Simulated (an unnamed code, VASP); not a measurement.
## Cross-check of Te2W between VASP and the unnamed code

One calculation is typed for both programs; each brings its own data sets. How far apart do they land? Of the first pair: The structure shown is the start of the unnamed-code relaxation below; VASP solves that cell, so the two are compared at the walk's first step.

Method: plane waves, with VASP 6.6.1 beside it; PBEsol with D3(BJ), in the unnamed code.

**1. Starting point**

The cell holds 3 atoms: 2 Te and 1 W. Its edges and angles: a = 3.562 Å, b = 3.562 Å, c = 18.588 Å, α = 90.0°, β = 90.0°, γ = 120.0°. It derives from Te2W. As first built, before any earlier steps moved the atoms or strained the cell (in the runner's words): kind sheets cut from a layered crystal; sheets 1. Vacuum lies along c.

**2. The unnamed code: relaxation, PBEsol with D3(BJ)**

The unnamed code runs on its default PAW (the set named soft_2) files.

The two programs are compared at the cell with which this relaxation starts, whose forces are those of its first step.

input.yaml reads:

```yaml
crystal:
  lattice:
    - [3.561546648, 0.0, 0.0]
    - [-1.780773324, 3.084389874, 0.0]
    - [0.0, 0.0, 18.5875381153]
  atoms:
    - { symbol: Te, position: [0.666666667, 0.333333333, 0.596503854] }
    - { symbol: W, position: [0.333333333, 0.666666667, 0.5] }
    - { symbol: Te, position: [0.666666667, 0.333333333, 0.403496146] }
kpoints:
  mp_grid: { grid: [6, 6, 1] }
scf:
  occupations: { method: fermi_dirac, width: 0.02 }
  n_extra_bands: 8
hamiltonian:
  xc: pbesol
  pseudopotentials: { kind: paw }
  dispersion: d3bj
output:
  forces: true
  write_potential: true
  volumetric_format: []
relax:
  f_tol: 0.03
  max_steps: 45
  cell: { fix: [c, alpha, beta] }
```

The run is started by

```
> dft run input.yaml --threads 2 --pin off --max-ram 4096MiB --backend cpu --events-out ev --progress --plain --runs-dir out
```

Numbers of over 12 decimals in the logs are rounded to 6 here.

The log of the run:

```text
scf.n_extra_bands = 8 over 23 filled bands (N_el = 46.0): the run solves 31 bands
Engine: dft, x86_64-unknown-linux-gnu
Pseudopotentials: kind: paw
Pseudopotential: Te, paw, valence charge 16, recommended cutoff 420 eV (normal), Te.paw
Pseudopotential: W, paw, valence charge 14, recommended cutoff 420 eV (normal), W.paw
Functional definition: PBEsol
  exchange = pbesol_x
  correlation = pbesol_c
Crystal: 3 atoms, lattice volume = 204.188 Å³
Basis set: ecut = 420 eV, 3945 PW (Γ), exchange–correlation on 48×48×250 points (8 copies of the dense FFT grid, shifted against one another)
Bands: 31, of which v1, the nominal top of the filled ones, is band 23 counted from 1 (22 counted from 0)
Symmetry: 12 space group operations
Space group: P-6m2 (ITA 187), of the structure as read, at distance tolerance 5.9e-5 Å
k-points: 7 of 36 (time reversal used)
Non-local potential: Te, projectors of the file, l = 0: 2, l = 1: 2, l = 2: 2, l = 3: 2
Non-local potential: W, projectors of the file, l = 0: 3, l = 1: 2, l = 2: 2, l = 3: 1
PAW form: soft (Blöchl's): semilocal exchange-correlation on the pseudo side does not see the compensation charge
PAW frozen core: Te, regenerated for the run's functional, and the local potential with it (the file was generated under x = pbe(κ = 0.804, μ = 0.219515), c = pbe(β = 0.066725))
PAW frozen core: W, regenerated for the run's functional, and the local potential with it (the file was generated under x = pbe(κ = 0.804, μ = 0.219515), c = pbe(β = 0.066725))
PAW one-centre angular grid: Te, 590 points (default); XC on 64 Gauss nodes
PAW one-centre angular grid: W, 590 points (default); XC on 64 Gauss nodes
Initial density: superposition of atomic densities (neutral atoms: chi_scale 0, normalization atom), corrected by the library's trained network
Initial wavefunctions: pseudopotential atomic-orbital guess
Functional: x = pbesol(κ = 0.804, μ = 0.123457), c = pbesol(β = 0.046)
SCF iter   1: F=—  HF=-24060.765960 eV  |F-HF|=—  |Δ(HF+E_count)|=         —  Δρ=3.05e-3  dr2=1.31e-2  ethr=1.77e-3  ⟨swp⟩=9.9  Hψ=1132  notcnv=0
preconditioner: auto → Resta (q_TF=auto, 2.128 Å⁻¹)  ε∞=2.6  [insulator: Δε(μ)=1.026 eV  Ē_g=8.801 eV  σ=0.020 eV  W_gap=1.00  n_scr=30 (ndim 8)  ℏωp=11.0 eV  f_vac=0.605  D(μ)=0.00/eV (n_scr^D=0)  ε∞_Penn≈2.6  vacuum switching on, ρ_ref=5.6e-3 e/Å³]
SCF iter   2: F=—  HF=-24060.768203 eV  |F-HF|=—  |Δ(HF+E_count)|=   2.24e-3  Δρ=1.63e-3  dr2=4.43e-3  ethr=2.84e-5  ⟨swp⟩=3.0  Hψ=474  notcnv=0  defer=17
SCF iter   3: F=—  HF=-24060.769991 eV  |F-HF|=—  |Δ(HF+E_count)|=   1.79e-3  Δρ=9.04e-4  dr2=3.79e-3  ethr=9.63e-6  ⟨swp⟩=2.3  Hψ=294  notcnv=0  defer=17
SCF iter   4: F=—  HF=-24060.770060 eV  |F-HF|=—  |Δ(HF+E_count)|=   6.92e-5  Δρ=1.59e-4  dr2=1.00e-4  ethr=8.24e-6  ⟨swp⟩=2.4  Hψ=283  notcnv=0  defer=17
SCF iter   5: F=—  HF=-24060.770092 eV  |F-HF|=—  |Δ(HF+E_count)|=   3.25e-5  Δρ=4.65e-5  dr2=7.09e-6  ethr=2.17e-7  ⟨swp⟩=2.0  Hψ=279  notcnv=0  defer=17
SCF iter   6: F=—  HF=-24060.770097 eV  |F-HF|=—  |Δ(HF+E_count)|=   4.94e-6  Δρ=1.69e-5  dr2=1.05e-6  ethr=1.54e-8  ⟨swp⟩=2.0  Hψ=266  notcnv=0  defer=17
SCF iter   7: F=-24060.770099 eV  HF=-24060.770099 eV  |F-HF|=8.97e-9  |Δ(HF+E_count)|=   1.14e-6  Δρ=2.90e-6  dr2=2.59e-8  ethr=2.17e-10  ⟨swp⟩=9.1  Hψ=1545  notcnv=0
SCF 1 converged in 7 iterations: F = -24060.770099 eV  dr2 = 2.59e-8
  greatest PAW one-centre occupation: 1.000 electrons in one spin orbital (limit 2), on the W atom at site 1 (counted from 0), in its partial waves of l = 0
relax step   1: F+E_penalty+E_count = -24060.77009854 eV  Δ(F+E_penalty+E_count) = +0.000e0 eV  max|allowed force component| = 2.141e-1 eV/Å  Δτ_max = 0.0000 Å  P = -1.572 GPa  Ω = 204.188 Å³  fix = [c, alpha, beta]  reactions: c -0.617 GPa  (7 SCF iters, dr2 threshold 1.00e-7 eV, accepted)
[...]
relax step   4: F+E_penalty+E_count = -24060.84952886 eV  Δ(F+E_penalty+E_count) = -1.583e-3 eV  max|allowed force component| = 1.192e-2 eV/Å  Δτ_max = 0.0103 Å  P = -0.007 GPa  Ω = 191.787 Å³  energy of the carried Pulay correction = +1.028e-3 eV  fix = [c, alpha, beta]  reactions: c +0.020 GPa  (5 SCF iters, dr2 threshold 3.00e-7 eV, accepted)
[...]
relax step   5: F+E_penalty+E_count = -24060.84852623 eV  Δ(F+E_penalty+E_count) = +1.003e-3 eV  max|allowed force component| = 1.208e-2 eV/Å  Δτ_max = 0.0000 Å  P = -0.008 GPa  Ω = 191.787 Å³  fix = [c, alpha, beta]  reactions: c +0.021 GPa  stress off target by 2.23e-2 GPa on what of the cell is left free  SCF on the basis re-selected at this cell (its energy is not comparable with the rows above)  (7 SCF iters)
basis re-selected at this cell: Δ(F+E_penalty+E_count) = +1.003e-3 eV, ΔP = -0.001 GPa vs the last step (what re-selecting the basis moved, of the pressure what is left beyond the Pulay correction that the steps carried, after the strain that the cell walked since its last selection, with what the two solves' SCF thresholds leave and, on support functions, any second-order correction that the steps lacked; it is no m [...]
WARN: The output density's exchange-correlation potential varies sharply where the density is thin. Do not read a vacuum level from v_tot or v_xc, or from such a field of the output density. On a cell that repeats whose density bears no net charge and no dipole along the vacuum's axis use v_es (v_loc + v_h of the components); under efield.dipole_correction with no amplitude use v_es + v_field, which holds any externa [...]
SCF converged after 7 iterations
Free energy (F): -24060.848526 eV
Harris-Foulkes:  -24060.848526 eV  (|F-HF|=1.09e-11)
Internal energy: -24060.848526 eV  (E = F + TS)
E sigma→0 (E₀):  -24060.848526 eV
Fermi energy:    2.737261 eV
--- Per-component energies (eV) ---
  E_band       = -1093.611771
  E_kinetic    = 816.462684
  E_local      = -31074.777670  (includes V_loc(G=0)·N_el)
  E_nonlocal   = -610.702637
  E_hartree    = 15557.072784
  E_xc         = -513.352844
  E_vxc        = -448.846490  (∫ρ·V_xc dr)
  E_paw        = -17606.999927  (= ΣΔE_a)
  E_vpaw       = -889.892912  (= ΣTr[D̂ρ^β])
  E_aug_tail   = -0.000437  (compensation charges beyond the density's cutoff)
  E_ewald      = 9371.562509
  E_disp       = -1.084411  (pairwise vdW)
  E_core_change = 0.971423  (= ΣΔE_core)
  E_smearing   = -0.000000  (= −TS)
  E_closure    = 0.000000  (closes the sum)
  Σ components = -24060.848526   (vs F -24060.848526, Δ=0.00e0)
--- Forces (eV/Å), atoms counted from 1 ---
  atom   1  Te     0.00000000    -0.00000000     0.01208412
  atom   2  W      0.00000000     0.00000000     0.00000000
  atom   3  Te     0.00000000    -0.00000000    -0.01208412
  max |Σ_I F_I| component: 9.25e-18 eV/Å
--- Stress (GPa, compression-positive) ---
       -0.022296       0.000000       0.000000
        0.000000      -0.022296       0.000000
        0.000000       0.000000       0.020524
  P = ⅓ Tr σ = -0.0080 GPa (-0.080 kbar)
--- Band table (eV; the first three rows and the last of 7) ---
  k-point 0: bands = [... 19 lower, 0.3678, 1.3311, 1.3311, 1.3380, 5.5033, 5.5033, 5.7906, 5.7906, ... 4 higher]
  k-point 1: bands = [... 19 lower, 0.7271, 0.7932, 1.0529, 1.3003, 4.1591, 4.6091, 5.0518, 5.8655, ... 4 higher]
  k-point 2: bands = [... 19 lower, -0.0175, 0.2822, 0.8134, 1.4735, 3.7192, 4.2172, 5.0487, 6.2047, ... 4 higher]
  k-point 6: bands = [... 19 lower, -1.3223, -1.1180, 0.0939, 2.0895, 3.4395, 4.0572, 5.1896, 6.2836, ... 4 higher]
--- Relaxed structure (4 steps of the walk, 4 accepted, 1 SCFs on fresh bases) ---
  F+E_penalty+E_count = -24060.84852623 eV   max|allowed force component| = 1.208e-2 eV/Å   (the final SCF, on the basis selected at the relaxed cell)
  cell:  # Å, volume = 191.7871 Å³
    - [3.451704, 0, 0.0]
    - [-1.725852, 2.989263, 0.0]
    - [0.0, 0.0, 18.5875381153]
  atoms:
    - { symbol: Te, position: [0.666667, 0.333333, 0.598046] }
    - { symbol: W, position: [0.333333, 0.666667, 0.5] }
    - { symbol: Te, position: [0.666667, 0.333333, 0.401954] }
```

Wall time 21 s (2 threads of AMD EPYC 7571, shared host); peak memory 0.5 GiB.

Reading the cycles: dr2 is the Hartree energy of the density residual (eV), the measure of convergence; HF is the Harris–Foulkes estimate of the energy, which meets the free energy F at convergence.

**3. VASP: single point, PBEsol with D3(BJ), start cell, pair 1**

The same cell, functional, mesh and smearing now go to VASP, with its own data sets.

Lines of VASP's logs that name or quote its potential files are left out.

INCAR reads:

```
SYSTEM = Te2W
PREC = Accurate
ENCUT = 520
EDIFF = 1E-06
NELM = 120
ISMEAR = -1
SIGMA = 0.02
LREAL = .FALSE.
ALGO = Normal
GGA = PS
IVDW = 12
NBANDS = 15
LASPH = .TRUE.
LORBIT = 11
LWAVE = .FALSE.
LCHARG = .FALSE.
ISIF = 2
GGA_COMPAT = .FALSE.
EFERMI = MIDGAP
```

POSCAR reads:

```
Te2W
1.0
    3.5615470000      0.0000000000      0.0000000000
   -1.7807730000      3.0843900000      0.0000000000
    0.0000000000      0.0000000000     18.5875380000
Te W
2 1
Direct
    0.6666664795      0.3333333333      0.5965038511
    0.6666664795      0.3333333333      0.4034961489
    0.3333332397      0.6666666667      0.5000000000
```

KPOINTS reads:

```
Automatic mesh
0
Gamma
6 6 1
0 0 0
```

Potentials, in the order of the species: Te and W (PBE family, release 64).

The run is started by

```
> mpirun -np 1 vasp_std
```

The log of the run:

```text
[banner, memory and clock lines left out]
running    1 mpi-ranks, on    1 nodes
 distrk:  each k-point on    1 cores,    1 groups
 distr:  one band on    1 cores,    1 groups

 POSCAR found type information on POSCAR TeW
 POSCAR found :  2 types and       3 ions
|                                                                             |
|               ----> ADVICE to this user running VASP <----                  |
|                                                                             |
|     You enforced a specific xc type in the INCAR file but a different       |
|     [... a line on the potential file left out ...]
|     I HOPE YOU KNOW WHAT YOU ARE DOING!                                     |
|                                                                             |

 LDA part: xc-table for (Slater+PW92), standard interpolation
 POSCAR, INCAR and KPOINTS ok, starting setup
 FFT: planning ... GRIDC
 FFT: planning ... GRID_SOFT
 FFT: planning ... GRID
 WAVECAR not read
 entering main loop
       N       E                     dE             d eps       ncg     rms          rms(c)
DAV:   1     0.102317272316E+03    0.10232E+03   -0.60069E+03   210   0.889E+02
DAV:   2    -0.108601697953E+02   -0.11318E+03   -0.10438E+03   327   0.154E+02
DAV:   3    -0.215426509563E+02   -0.10682E+02   -0.10515E+02   294   0.542E+01
DAV:   4    -0.218532431642E+02   -0.31059E+00   -0.30959E+00   282   0.112E+01
DAV:   5    -0.218632115176E+02   -0.99684E-02   -0.99664E-02   315   0.186E+00    0.195E+01
DAV:   6    -0.212880145979E+02    0.57520E+00   -0.17228E+00   315   0.811E+00    0.897E+00
DAV:   7    -0.211824567616E+02    0.10556E+00   -0.12639E+00   273   0.736E+00    0.434E+00
DAV:   8    -0.210624213636E+02    0.12004E+00   -0.25717E-01   252   0.352E+00    0.852E-01
DAV:   9    -0.210608573474E+02    0.15640E-02   -0.54918E-02   273   0.134E+00    0.298E-01
DAV:  10    -0.210598539920E+02    0.10034E-02   -0.31400E-03   266   0.391E-01    0.259E-01
DAV:  11    -0.210597356924E+02    0.11830E-03   -0.62365E-04   280   0.144E-01    0.163E-01
DAV:  12    -0.210597382273E+02   -0.25349E-05   -0.45338E-04   280   0.131E-01    0.851E-02
DAV:  13    -0.210597504390E+02   -0.12212E-04   -0.19093E-04   280   0.736E-02    0.321E-02
DAV:  14    -0.210597994281E+02   -0.48989E-04   -0.36177E-05   252   0.333E-02    0.252E-02
DAV:  15    -0.210598348981E+02   -0.35470E-04   -0.15330E-05   217   0.209E-02    0.203E-02
DAV:  16    -0.210598731632E+02   -0.38265E-04   -0.96832E-06   224   0.143E-02    0.547E-03
DAV:  17    -0.210598843090E+02   -0.11146E-04   -0.88342E-07   226   0.425E-03    0.729E-03
DAV:  18    -0.210599147101E+02   -0.30401E-04   -0.41364E-06   244   0.913E-03    0.482E-03
DAV:  19    -0.210599224056E+02   -0.76956E-05   -0.34745E-07   196   0.378E-03    0.359E-03
DAV:  20    -0.210599330137E+02   -0.10608E-04   -0.10113E-06   185   0.356E-03    0.903E-04
DAV:  21    -0.210599356587E+02   -0.26450E-05   -0.17396E-07   168   0.167E-03    0.149E-03
DAV:  22    -0.210599361976E+02   -0.53896E-06   -0.31999E-08   189   0.692E-04
   1 F= -.22080599E+02 E0= -.22080599E+02  d E =-.147815E-11
```

Hardware: 1 MPI rank of Intel Xeon Platinum 8488C (Sapphire Rapids), shared host.

(Part 1 of 2 ends here.)

[Lines on the potential files, build, host, timing and source positions are cut from VASP's logs without a mark.]

[Logs are printed without paths, hosts, clocks, repeated set-up lines and the standing remarks that a program may print on its own settings, such as how far it seeks lower states.]

[Hosts, paths, dates, database ids (printed as entryN), source tags and the programs' standing remarks are cut or masked in the printed files.]

[VASP runs that did not converge can be left out without a line of their own.]
